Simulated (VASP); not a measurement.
# La4Si3Ru4 (a cell with a defect) in VASP: a series of runs, part 2 of 2

VASP 6.6.1.

### Step 4. Single point, PBE

Contents of INCAR:

```
SYSTEM = La4Si3Ru4
PREC = Accurate
ENCUT = 520
EDIFF = 1E-7
ISMEAR = -1
SIGMA = 0.1
LREAL = .FALSE.
LASPH = .TRUE.
NELM = 100
ALGO = Fast
ISIF = 2
LWAVE = .FALSE.
LCHARG = .FALSE.
GGA = PE
NBANDS = 67
```

Contents of KPOINTS:

```
regular mesh
0
G
  2 2 2
  0 0 0
```

Contents of POSCAR:

```
La4Si3Ru4
1.0
   -4.2795072500     -4.2795072500      0.0000000000
   -4.2795072500      4.2795072500      0.0000000000
    0.0000000000      0.0000000000     -7.1931494400
Si La Ru
3 4 4
Direct
    0.7621860554      0.9841770335      0.8252401107
    0.2638828921      0.4869454889      0.8245322149
    0.5835496014      0.6711982437      0.3039984722
    0.7226588412      0.1338580511      0.2738275433
    0.1228834815      0.5244701361      0.2741023882
    0.7586636873      0.4905669338      0.7017334315
    0.2711313902      0.9771428124      0.6799711977
    0.0291484493      0.2191005168      0.9903633310
    0.5193613704      0.7293182527      0.9854264115
    0.0246093753      0.7420546489      0.9861922791
    0.5053750639      0.2230184912      0.9846121645
```

Potentials or basis: VASP PAW PBE potentials, release 64 (Si, La, Ru_pv).

Command:

```console
cat potpaw_PBE.64/Si/POTCAR potpaw_PBE.64/La/POTCAR potpaw_PBE.64/Ru_pv/POTCAR > POTCAR
mpirun -np 1 vasp_std > vasp.out
```

OUTCAR:

```text
SYSTEM = La4Si3Ru4
   PREC = Accurate
   ENCUT = 520
   EDIFF = 1E-7
   ISMEAR = -1
   LREAL = .FALSE.
   LASPH = .TRUE.
   NELM = 100
   ISIF = 2
   GGA = PE

 ion  position               nearest neighbor table
   1  0.762  0.984  0.825-  11 2.41   9 2.42  10 2.45   8 2.46   6 3.12   7 3.15   6 3.19   7 3.25
                             4 3.36
   2  0.264  0.487  0.825-  10 2.42   9 2.43  11 2.45   8 2.46   6 3.12   7 3.14   6 3.18   7 3.26
                             5 3.35
   3  0.584  0.671  0.304-   9 2.35   4 2.93   5 2.93   6 3.24   4 3.37   5 3.39
   4  0.723  0.134  0.274-  11 2.52   8 2.80   3 2.93   1 3.36   3 3.37   5 3.38   9 3.44
[... 778 lines left out ...]
 VOLUME and BASIS-vectors are now :
 -----------------------------------------------------------------------------
  energy-cutoff  :      520.00
  volume of cell :      263.47
      direct lattice vectors                 reciprocal lattice vectors
    -4.279507250 -4.279507250  0.000000000    -0.116835881 -0.116835881  0.000000000
    -4.279507250  4.279507250  0.000000000    -0.116835881  0.116835881  0.000000000
     0.000000000  0.000000000 -7.193149440     0.000000000  0.000000000 -0.139021163

 POSITION                                       TOTAL-FORCE (eV/Angst)
 -----------------------------------------------------------------------------------
     -7.47357      0.95001     -5.93608        -0.041855      0.098753      0.009008
     -3.21318      0.95460     -5.93098         0.037540      0.113634      0.009488
     -5.36970      0.37509     -2.18671        -0.010720     -1.125710     -0.129057
     -3.66547     -2.51978     -1.96968         0.145298      0.015814      0.024376
     -2.77035      1.71859     -1.97166        -0.152107      0.051765      0.011382
     -5.34609     -1.14732     -5.04767        -0.003374      0.107777     -0.024708
     -5.34200      3.02138     -4.89113         0.002371      0.142140      0.007930
     -1.06238      0.81290     -7.12383         0.003928      0.040017     -0.028410
     -5.34373      0.89851     -7.08832         0.003290      0.298244      0.030853
     -3.28094      3.07031     -7.09383         0.079413      0.139795      0.039783
     -3.11717     -1.20835     -7.08246        -0.063784      0.117772      0.049356
 -----------------------------------------------------------------------------------
    total drift:                                0.001321     -0.000364      0.000052

  FREE ENERGIE OF THE ION-ELECTRON SYSTEM (eV)
  ---------------------------------------------------
  free  energy   TOTEN  =       -76.3732524456 eV

  energy  without entropy=      -76.1733316352  energy(sigma->0) =      -76.27329204
```

stdout:

```text
POSCAR found type information on POSCAR SiLaRu
 POSCAR found :  3 types and      11 ions
 scaLAPACK will be used
[... 29 lines left out ...]
 num prob  num prob  num prob WARNING in EDDRMM: call to ZHEGV failed, returncode =   6  3     47
 num prob WARNING in EDDRMM: call to ZHEGV failed, returncode =   8  4     42
 num prob  num prob  num prob  num prob  num prob  num prob  num prob WARNING in EDDRMM: call to ZHEGV failed, returncode =   8  4     55
 num prob  num prob  num prob  num prob  num prob  num prob  num prob  num prob RMM:  59    -0.763732523768E+02   -0.95548E-07   -0.10247E-06  1044   0.503E-03    0.123E-02
 num prob  num prob  num prob  num prob  num prob  num prob  num prob  num prob RMM:  60    -0.763732524456E+02   -0.68756E-07   -0.83548E-07  1046   0.466E-03
```

Run time: 27 min. Hardware: 1 thread of Intel Xeon Platinum 8259CL at 2.50GHz (Skylake/Cascade Lake), shared host; peak memory 0.43 GiB.

Results:

- Free energy: -76.3733 eV
- Pressure: -1.1 GPa
- Largest force: 1.133 eV/Å
- Band gap on the k mesh: none (metal or under the smearing width)

Forces in eV/Å, atoms in the order of the input:
```
Si  -0.042  0.099  0.009
Si   0.038  0.114  0.009
Si  -0.011 -1.126 -0.129
La   0.145  0.016  0.024
La  -0.152  0.052  0.011
La  -0.003  0.108 -0.025
La   0.002  0.142  0.008
Ru   0.004  0.040 -0.028
Ru   0.003  0.298  0.031
Ru   0.079  0.140  0.040
Ru  -0.064  0.118  0.049
```

Caveat: the k mesh is coarse (spacing up to 0.52 Å⁻¹), so the values aren't converged.

### Step 5. Single point, PBE

Contents of INCAR:

```
SYSTEM = La4Si3Ru4
PREC = Accurate
ENCUT = 520
EDIFF = 1E-7
ISMEAR = -1
SIGMA = 0.1
LREAL = .False.
LASPH = .True.
NELM = 100
ALGO = Fast
ISIF = 2
LWAVE = .False.
LCHARG = .True.
GGA = PE
LELF = .True.
LVHAR = .True.
NBANDS = 67
```

Contents of KPOINTS:

```
regular mesh
0
Gamma
  2 2 2
  0 0 0
```

Contents of POSCAR:

```
La4Si3Ru4
1.0
   -4.2795072500     -4.2795072500      0.0000000000
   -4.2795072500      4.2795072500      0.0000000000
    0.0000000000      0.0000000000     -7.1931494400
Si La Ru
3 4 4
Direct
    0.7562083812      0.9967547666      0.8305904792
    0.2519958928      0.4931021556      0.8305632310
    0.6716849820      0.5805387408      0.2287178174
    0.7338341932      0.0766615128      0.2852409028
    0.1758986972      0.5150592396      0.2852988746
    0.7542995166      0.4948388042      0.7015164195
    0.2591081602      0.9898948646      0.6885905098
    0.0315920717      0.2173256629      0.0009193470
    0.4996983590      0.7494077151      0.9826825508
    0.9974703863      0.7347464477      0.9987590971
    0.5141576171      0.2512967468      0.9981387847
```

Potentials or basis: VASP PAW PBE potentials, release 64 (Si, La, Ru_pv).

Command:

```console
cat potpaw_PBE.64/Si/POTCAR potpaw_PBE.64/La/POTCAR potpaw_PBE.64/Ru_pv/POTCAR > POTCAR
mpirun -np 1 vasp_std > vasp.out
```

OUTCAR:

```text
SYSTEM = La4Si3Ru4
   PREC = Accurate
   ENCUT = 520
   EDIFF = 1E-7
   ISMEAR = -1
   LREAL = .False.
   LASPH = .True.
   NELM = 100
   ISIF = 2
   GGA = PE

 ion  position               nearest neighbor table
   1  0.756  0.997  0.831-   9 2.42  11 2.44   8 2.46  10 2.47   6 3.15   6 3.18   7 3.18   7 3.21
                             4 3.31
   2  0.252  0.493  0.831-   9 2.42  10 2.44   8 2.46  11 2.47   6 3.15   7 3.18   6 3.18   7 3.21
                             5 3.31
   3  0.672  0.581  0.229-   9 2.29  10 2.74  11 2.76   4 3.05   5 3.05   4 3.10   5 3.10
   4  0.734  0.077  0.285-  11 2.67   8 2.86   3 3.05   3 3.10   9 3.27   1 3.31  10 3.33
   5  0.176  0.515  0.285-  10 2.68   8 2.86   3 3.05   3 3.10   9 3.25   2 3.31  11 3.32
   6  0.754  0.495  0.702-  11 2.97   9 2.97  10 2.97   2 3.15   1 3.15   1 3.18   2 3.18   8 3.21

   7  0.259  0.990  0.689-   9 2.95   8 2.97  11 3.14  10 3.14   2 3.18   1 3.18   1 3.21   2 3.21

   8  0.032  0.217  0.001-   1 2.46   2 2.46   4 2.86   5 2.86  11 2.93  10 2.93   7 2.97  10 3.14
                            11 3.14   6 3.21
   9  0.500  0.749  0.983-   3 2.29   1 2.42   2 2.42   7 2.95   6 2.97  10 3.02  11 3.02  11 3.04
[... 758 lines left out ...]
     67      10.7895      0.00000

------------------------ aborting loop because EDIFF is reached ----------------------------------------

  FORCE on cell =-STRESS in cart. coord.  units (eV):
  Direction    XX          YY          ZZ          XY          YZ          ZX
  --------------------------------------------------------------------------------------
  -------------------------------------------------------------------------------------
  Total       -2.0942781     -3.2468827     -3.3029514     -0.0472217      1.3780661     -0.0104701
  in kB      -12.7352750    -19.7442465    -20.0851996     -0.2871547      8.3800002     -0.0636688
  external PRESSURE =     -17.5215737 kB  Pullay stress =       0.0000000 kB

 VOLUME and BASIS-vectors are now :
 -----------------------------------------------------------------------------
  energy-cutoff  :      520.00
  volume of cell :      263.47
      direct lattice vectors                 reciprocal lattice vectors
    -4.279507250 -4.279507250  0.000000000    -0.116835881 -0.116835881  0.000000000
    -4.279507250  4.279507250  0.000000000    -0.116835881  0.116835881  0.000000000
     0.000000000  0.000000000 -7.193149440     0.000000000  0.000000000 -0.139021163

 POSITION                                       TOTAL-FORCE (eV/Angst)
 -----------------------------------------------------------------------------------
     -7.50182      1.02942     -5.97456        -0.044930      0.192898     -0.044822
     -3.18865      1.03182     -5.97437         0.039710      0.194136     -0.050517
     -5.35890     -0.39006     -1.64520         0.010640     -0.952466      0.710547
     -3.46852     -2.81238     -2.05178         0.262236     -0.304993     -0.115720
     -2.95696      1.45144     -2.05220        -0.253864     -0.275604     -0.116669
     -5.34570     -1.11036     -5.04611        -0.002860      0.128391     -0.005661
     -5.34512      3.12741     -4.95313        -0.002318      0.227554     -0.088387
     -1.06525      0.79485     -0.00661         0.000094      0.048379     -0.096115
     -5.34556      1.06863     -7.06858        -0.002895      0.323474      0.031975
     -7.41303     -1.12433     -7.18422         0.195213      0.215441     -0.108825
     -3.27577     -1.12492     -7.17976        -0.201027      0.202789     -0.115807
 -----------------------------------------------------------------------------------
    total drift:                                0.000069      0.001672      0.000908

  FREE ENERGIE OF THE ION-ELECTRON SYSTEM (eV)
  ---------------------------------------------------
  free  energy   TOTEN  =       -77.5431580281 eV

  energy  without entropy=      -77.3260628657  energy(sigma->0) =      -77.43461045
```

OSZICAR:

```text
N       E                     dE             d eps       ncg     rms          rms(c)
DAV:   1     0.182647094487E+04    0.18265E+04   -0.44425E+04  1104   0.237E+03
[... 13 lines left out ...]
RMM:  71    -0.775431663663E+02   -0.14465E-04   -0.11425E-05  1895   0.179E-02    0.226E-02
RMM:  72    -0.775431641230E+02    0.22434E-05   -0.18910E-06  1410   0.827E-03    0.190E-02
RMM:  73    -0.775431613175E+02    0.28054E-05   -0.27769E-06  1764   0.111E-02    0.133E-02
RMM:  74    -0.775431609670E+02    0.35057E-06   -0.14577E-06  1338   0.618E-03    0.121E-02
RMM:  75    -0.775431597941E+02    0.11728E-05   -0.13049E-06  1326   0.646E-03    0.107E-02
RMM:  76    -0.775431579295E+02    0.18646E-05   -0.25755E-06  1575   0.855E-03    0.110E-02
RMM:  77    -0.775431580281E+02   -0.98611E-07   -0.89409E-07  1224   0.558E-03
   1 F= -.77543158E+02 E0= -.77434610E+02  d E =-.217095E+00
```

Run time: 27 min. Hardware: 1 thread of Intel Xeon Platinum 8259CL at 2.50GHz (Skylake/Cascade Lake), shared host; peak memory 0.43 GiB.

Results:

| Item | Value |
| --- | --- |
| Free energy | -77.5432 eV |
| Pressure | -1.8 GPa |
| Largest force | 1.188 eV/Å |
| Band gap on the k mesh | none (metal or under the smearing width) |

Forces on the atoms (eV/Å):
```
Si  -0.045  0.193 -0.045
Si   0.040  0.194 -0.051
Si   0.011 -0.952  0.711
La   0.262 -0.305 -0.116
La  -0.254 -0.276 -0.117
La  -0.003  0.128 -0.006
La  -0.002  0.228 -0.088
Ru   0.000  0.048 -0.096
Ru  -0.003  0.323  0.032
Ru   0.195  0.215 -0.109
Ru  -0.201  0.203 -0.116
```

Stress tensor (GPa, compression positive):
```
-1.27 -0.03 -0.01
-0.03 -1.97  0.84
-0.01  0.84 -2.01
```

Caveat: the k mesh is coarse (spacing up to 0.52 Å⁻¹), so the values aren't converged. The run has no spin-orbit coupling, so splittings on La are missing.
